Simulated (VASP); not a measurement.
# CaCl2 (P4_2/mnm) in VASP: single point with PBE

Aim: the single point of CaCl2 with PBE.

Everything below comes from runs of VASP 6.6.1. Logs are shortened: lines on timing, memory, paths and dates and some standing lists are left out, and cuts for length are marked.

## Step 1: The crystal as given

Symmetry: P4_2/mnm, No. 136, tetragonal system. Conventional cell: a = 6.405 Å, b = 6.405 Å, c = 4.184 Å, α = 90.00°, β = 90.00°, γ = 90.00°. Ca (site symmetry mmm) has 6 Cl at 2.75 Å as nearest neighbours. Cl (site symmetry m2m) has 3 Ca at 2.75 Å as nearest neighbours.

The cell comes from a database or a generator and needn't be the stable form of this composition.

## Step 2: Single point, PBE

INCAR reads:

```
PREC = Accurate
ENCUT = 520
EDIFF = 1E-6
ISMEAR = 0
SIGMA = 0.1
LREAL = False
LASPH = True
NELM = 100
ALGO = Fast
ISIF = 2
LWAVE = False
LCHARG = False
GGA = PE
NBANDS = 33
```

KPOINTS reads:

```
regular mesh
0
Gamma
  4 4 4
```

POSCAR reads:

```
CaCl2
1.0
    6.4052384500      0.0000000000      0.0000000000
    0.0000000000      6.4052384500      0.0000000000
    0.0000000000      0.0000000000      4.1843254500
Ca Cl
2 4
Direct
    0.5000000000      0.5000000000      0.5000000000
    0.0000000000      0.0000000000      0.0000000000
    0.6967961300      0.6967961300      0.0000000000
    0.8032038700      0.1967961300      0.5000000000
    0.3032038700      0.3032038700      0.0000000000
    0.1967961300      0.8032038700      0.5000000000
```

Potentials or basis: VASP PAW PBE potentials, release 64 (Ca_sv, Cl).

The run is started by

```
cat potpaw_PBE.64/Ca_sv/POTCAR potpaw_PBE.64/Cl/POTCAR > POTCAR
mpirun -np 1 vasp_std > vasp.out
```

OUTCAR:

```text
PREC = Accurate
   ENCUT = 520
   EDIFF = 1E-6
   ISMEAR = 0
   LREAL = False
   LASPH = True
   NELM = 100
   ISIF = 2
   GGA = PE

 ion  position               nearest neighbor table
   1  0.500  0.500  0.500-   4 2.75   6 2.75   5 2.75   3 2.75   3 2.75   5 2.75
   2  0.000  0.000  0.000-   3 2.75   5 2.75   4 2.75   6 2.75   4 2.75   6 2.75
   3  0.697  0.697  0.000-   2 2.75   1 2.75   1 2.75
   4  0.803  0.197  0.500-   1 2.75   2 2.75   2 2.75
   5  0.303  0.303  0.000-   2 2.75   1 2.75   1 2.75
   6  0.197  0.803  0.500-   1 2.75   2 2.75   2 2.75

  LATTYP: Found a simple tetragonal cell.
 ALAT       =     6.4052384500
 C/A-ratio  =     0.6532661481

  Lattice vectors:

 A1 = (   6.4052384500,   0.0000000000,   0.0000000000)
 A2 = (   0.0000000000,   6.4052384500,   0.0000000000)
 A3 = (   0.0000000000,   0.0000000000,   4.1843254500)

Analysis of symmetry for initial positions (statically):
=====================================================================
 Subroutine PRICEL returns:
 Original cell was already a primitive cell.

 Routine SETGRP: Setting up the symmetry group for a
 simple tetragonal supercell.

 Subroutine GETGRP returns: Found 16 space group operations
 (whereof  8 operations were pure point group operations)
 out of a pool of 16 trial point group operations.

The static configuration has the point symmetry D_2h.
 The point group associated with its full space group is D_4h.

Analysis of symmetry for dynamics (positions and initial velocities):
=====================================================================
 Subroutine PRICEL returns:
 Original cell was already a primitive cell.

 Routine SETGRP: Setting up the symmetry group for a
 simple tetragonal supercell.

 Subroutine GETGRP returns: Found 16 space group operations
 (whereof  8 operations were pure point group operations)
 out of a pool of 16 trial point group operations.

The dynamic configuration has the point symmetry D_2h.
 The point group associated with its full space group is D_4h.

 Subroutine INISYM returns: Found 16 space group operations
 (whereof  8 operations are pure point group operations),
 and found     1 'primitive' translations

----------------------------------------------------------------------------------------

                                     Primitive cell

  volume of cell :     171.6707

  direct lattice vectors                    reciprocal lattice vectors
     6.405238450  0.000000000  0.000000000     0.156122213  0.000000000  0.000000000
     0.000000000  6.405238450  0.000000000     0.000000000  0.156122213  0.000000000
     0.000000000  0.000000000  4.184325450     0.000000000  0.000000000  0.238987147

  length of vectors
     6.405238450  6.405238450  4.184325450     0.156122213  0.156122213  0.238987147

  position of ions in fractional coordinates (direct lattice)
     0.500000000  0.500000000  0.500000000
     0.000000000  0.000000000  0.000000000
     0.696796130  0.696796130  0.000000000
     0.803203870  0.196796130  0.500000000
     0.303203870  0.303203870  0.000000000
     0.196796130  0.803203870  0.500000000

  ion indices of the primitive-cell ions
   primitive index   ion index
                 1           1
                 2           2
                 3           3
                 4           4
                 5           5
                 6           6

----------------------------------------------------------------------------------------

 KPOINTS: regular mesh

Automatic generation of k-mesh.
 Grid dimensions read from file:
 generate k-points for:    4    4    4

 Generating k-lattice:

  Cartesian coordinates                     Fractional coordinates (reciprocal lattice)
     0.039030553  0.000000000  0.000000000     0.250000000  0.000000000  0.000000000
     0.000000000  0.039030553  0.000000000     0.000000000  0.250000000  0.000000000
     0.000000000  0.000000000  0.059746787     0.000000000  0.000000000  0.250000000

  Length of vectors
     0.039030553  0.039030553  0.059746787

  Shift w.r.t. Gamma in fractional coordinates (k-lattice)
     0.000000000  0.000000000  0.000000000

 Subroutine IBZKPT returns following result:
 ===========================================

 Found     18 irreducible k-points:

 Following reciprocal coordinates:
            Coordinates               Weight
  0.000000  0.000000  0.000000      1.000000
  0.250000  0.000000  0.000000      4.000000
  0.500000  0.000000  0.000000      2.000000
  0.250000  0.250000  0.000000      4.000000
  0.500000  0.250000  0.000000      4.000000
  0.500000  0.500000  0.000000      1.000000
[... 10 lines left out ...]
  0.500000  0.250000  0.500000      4.000000
  0.500000  0.500000  0.500000      1.000000
   k-points           NKPTS =     18   k-points in BZ     NKDIM =     18   number of bands    NBANDS=     33
   number of dos      NEDOS =    301   number of ions     NIONS =      6
   total plane-waves  NPLWV =  73728
   dimension x,y,z NGX =    48 NGY =   48 NGZ =   32
   dimension x,y,z NGXF=    96 NGYF=   96 NGZF=   64
   ions per type =               2   4
   NGX,Y,Z   is equivalent  to a cutoff of  12.46, 12.46, 12.71 a.u.
   NGXF,Y,Z  is equivalent  to a cutoff of  24.92, 24.92, 25.43 a.u.
 SYSTEM =  unknown system
   PREC   = accura    normal or accurate (medium, high low for compatibility)
   ISTART =      0    job   : 0-new  1-cont  2-samecut
   ICHARG =      2    charge: 1-file 2-atom 10-const
   ISPIN  =      1    spin polarized calculation?
   LNONCOLLINEAR =      F non collinear calculations
   LSORBIT =      F    spin-orbit coupling
   LASPH  =      T    aspherical Exc in radial PAW
   ENCUT  =  520.0 eV  38.22 Ry    6.18 a.u.  11.91 11.91  7.78*2*pi/ulx,y,z
   NELM   =    100;   NELMIN=  2; NELMDL= -5     # of ELM steps
   EDIFF  = 0.1E-05   stopping-criterion for ELM
   LREAL  =      F    real-space projection
[... 7 lines left out ...]
   TEBEG  =    0.0;   TEEND  =   0.0 temperature during run
   PSTRESS=    0.0 pullay stress
   NELECT =      48.0000    total number of electrons
   NUPDOWN=      -1.0000    fix difference up-down
   EMIN   =  10.00;   EMAX   =-10.00  energy-range for DOS
   EFERMI =   0.00;   METHOD = LEGACY
   ISMEAR =     0;   SIGMA  =   0.10  broadening in eV -4-tet -1-fermi 0-gaus
   EFERMI_NEDOS =   21; number of points for ismear=-14 and -15
   IALGO  =     68    algorithm
   IMIX   =      4    mixing-type and parameters
     AMIX     =   0.40;   BMIX     =  1.00
     AMIX_MAG =   1.60;   BMIX_MAG =  1.00
  volume/ion in A,a.u.               =      28.61       193.08
  Fermi-wavevector in a.u.,A,eV,Ry     =   1.070508  2.022967 15.592103  1.145987
  Thomas-Fermi vector in A             =   2.206220
   LORBIT       =      0    0 simple, 1 ext, 2 COOP (PROOUT), +10 PAW based schemes
   GGA     = PE    functional components
   LHFCALC =     F    Hartree Fock is set to
   AEXX    =    0.0000 exact exchange contribution
   IVDW    =     0    specifies the selected vdW correction
   LEPSILON=     F    determine dielectric tensor
   LRPA    =     F    only Hartree local field effects (RPA)
 non-spin polarized calculation
 RMM-DIIS sequential band-by-band and
 Gauss-broadening in eV      SIGMA  =   0.10
  energy-cutoff  :      520.00
  volume of cell :      171.67
 maximum number of plane-waves:      4664
 NGX is ok and might be reduce to    48
   NGX = 23   NGY = 23   NGZ = 15

 number of electron      47.9999984 magnetization

 Free energy of the ion-electron system (eV)
  ---------------------------------------------------
  ext. energy  EPLUGINS =         0.00000000
  ---------------------------------------------------
  free energy    TOTEN  =       -25.61635205 eV

  energy without entropy =      -25.61635205  energy(sigma->0) =      -25.61635205

 E-fermi :   0.0080     XC(G=0):  -7.9399

 val. band max:       -0.5410010034   @ k =   0.0000   0.0000   0.0000
 cond. band min:       4.8147532022   @ k =   0.0000   0.0000   0.0000
 fundamental gap:      5.3557542057
 Fermi energy:         0.0079872541

 k-point     1 :       0.0000    0.0000    0.0000
  band No.  band energies     occupation
      1     -39.0192      2.00000
      2     -39.0180      2.00000
      3     -20.0867      2.00000
      4     -20.0867      2.00000
      5     -20.0392      2.00000
      6     -20.0392      2.00000
[... 25 lines left out ...]
     32       6.8027      0.00000
     33       7.2738      0.00000

 k-point     2 :       0.2500    0.0000    0.0000
  band No.  band energies     occupation
      1     -39.0190      2.00000
      2     -39.0182      2.00000
      3     -20.0809      2.00000
      4     -20.0806      2.00000
      5     -20.0457      2.00000
      6     -20.0454      2.00000
[... 25 lines left out ...]
     32       6.6009      0.00000
     33       7.3294      0.00000

 k-point     3 :       0.5000    0.0000    0.0000
  band No.  band energies     occupation
      1     -39.0186      2.00000
      2     -39.0186      2.00000
      3     -20.0707      2.00000
      4     -20.0707      2.00000
      5     -20.0559      2.00000
      6     -20.0559      2.00000
[... 25 lines left out ...]
     32       6.7276      0.00000
     33       7.1251      0.00000

 k-point     4 :       0.2500    0.2500    0.0000
  band No.  band energies     occupation
      1     -39.0189      2.00000
      2     -39.0183      2.00000
      3     -20.0875      2.00000
      4     -20.0707      2.00000
      5     -20.0559      2.00000
      6     -20.0387      2.00000
[... 457 lines left out ...]
     32       6.7645      0.00000
     33       7.1451      0.00000

 k-point    17 :       0.5000    0.2500    0.5000
  band No.  band energies     occupation
      1     -39.0161      2.00000
      2     -39.0161      2.00000
      3     -20.1090      2.00000
      4     -20.1090      2.00000
      5     -20.0471      2.00000
      6     -20.0471      2.00000
[... 25 lines left out ...]
     32       6.7762      0.00000
     33       7.3318      0.00000

 k-point    18 :       0.5000    0.5000    0.5000
  band No.  band energies     occupation
      1     -39.0161      2.00000
      2     -39.0161      2.00000
      3     -20.1044      2.00000
      4     -20.1044      2.00000
      5     -20.0517      2.00000
      6     -20.0517      2.00000
[... 25 lines left out ...]
     32       6.8524      0.00000
     33       6.9652      0.00000

------------------------ aborting loop because EDIFF is reached ----------------------------------------

  FORCE on cell =-STRESS in cart. coord.  units (eV):
  Direction    XX          YY          ZZ          XY          YZ          ZX
  --------------------------------------------------------------------------------------
  -------------------------------------------------------------------------------------
  Total        0.7392090      0.7392090      0.6549301     -0.0000000      0.0000000      0.0000000
  in kB        6.8989304      6.8989304      6.1123676     -0.0000000      0.0000000      0.0000000
  external PRESSURE =       6.6367428 kB  Pullay stress =       0.0000000 kB

 VOLUME and BASIS-vectors are now :
 -----------------------------------------------------------------------------
  energy-cutoff  :      520.00
  volume of cell :      171.67
      direct lattice vectors                 reciprocal lattice vectors
     6.405238450  0.000000000  0.000000000     0.156122213  0.000000000  0.000000000
     0.000000000  6.405238450  0.000000000     0.000000000  0.156122213  0.000000000
     0.000000000  0.000000000  4.184325450     0.000000000  0.000000000  0.238987147

 POSITION                                       TOTAL-FORCE (eV/Angst)
 -----------------------------------------------------------------------------------
      3.20262      3.20262      2.09216         0.000000      0.000000     -0.000000
      0.00000      0.00000      0.00000         0.000000      0.000000     -0.000000
      4.46315      4.46315      0.00000        -0.004351     -0.004351      0.000000
      5.14471      1.26053      2.09216         0.004351     -0.004351      0.000000
      1.94209      1.94209      0.00000         0.004351      0.004351     -0.000000
      1.26053      5.14471      2.09216        -0.004351      0.004351     -0.000000
 -----------------------------------------------------------------------------------
    total drift:                                0.000000     -0.000000     -0.000000

  FREE ENERGIE OF THE ION-ELECTRON SYSTEM (eV)
  ---------------------------------------------------
  free  energy   TOTEN  =       -25.6163520498 eV

  energy  without entropy=      -25.6163520498  energy(sigma->0) =      -25.61635205
```

It took 6.4 min on 1 thread of Intel Xeon Platinum 8259CL at 2.50GHz (Skylake/Cascade Lake), shared host; peak memory 0.29 GiB.

Results:

```yaml
Free_energy: -25.6164 eV
Pressure: 0.7 GPa
Largest_force: 0.006 eV/Å
Band_gap_on_the_k_mesh: 5.36 eV, direct
```

Forces in eV/Å, atoms in the order of the input:
```
Ca   0.000  0.000  0.000
Ca   0.000  0.000  0.000
Cl  -0.004 -0.004  0.000
Cl   0.004 -0.004  0.000
Cl   0.004  0.004  0.000
Cl  -0.004  0.004  0.000
```

Stress tensor (GPa, compression positive):
```
0.69 0.00 0.00
0.00 0.69 0.00
0.00 0.00 0.61
```

Levels at points of the mesh, in eV from the valence-band top:
```tsv
k point	band 20	band 21	band 22	band 23	band 24	band 25	band 26	band 27	band 28	band 29
(0.00, 0.00, 0.00)	-1.20	-0.49	-0.25	-0.25	0.00	5.36	5.51	5.90	6.29	6.29
(0.50, 0.00, 0.00)	-1.14	-0.82	-0.82	-0.31	-0.31	5.76	5.76	6.57	6.57	6.60
(0.50, 0.50, 0.00)	-0.84	-0.65	-0.65	-0.62	-0.62	5.63	5.63	6.34	6.34	6.79
(0.00, 0.00, 0.50)	-1.11	-0.82	-0.82	-0.65	-0.65	6.32	6.32	6.36	6.36	6.63
(0.50, 0.00, 0.50)	-1.28	-0.67	-0.67	-0.49	-0.49	5.68	5.68	6.61	6.61	7.02
(0.50, 0.50, 0.50)	-1.09	-0.50	-0.50	-0.35	-0.35	6.18	6.18	6.20	6.20	6.86
```
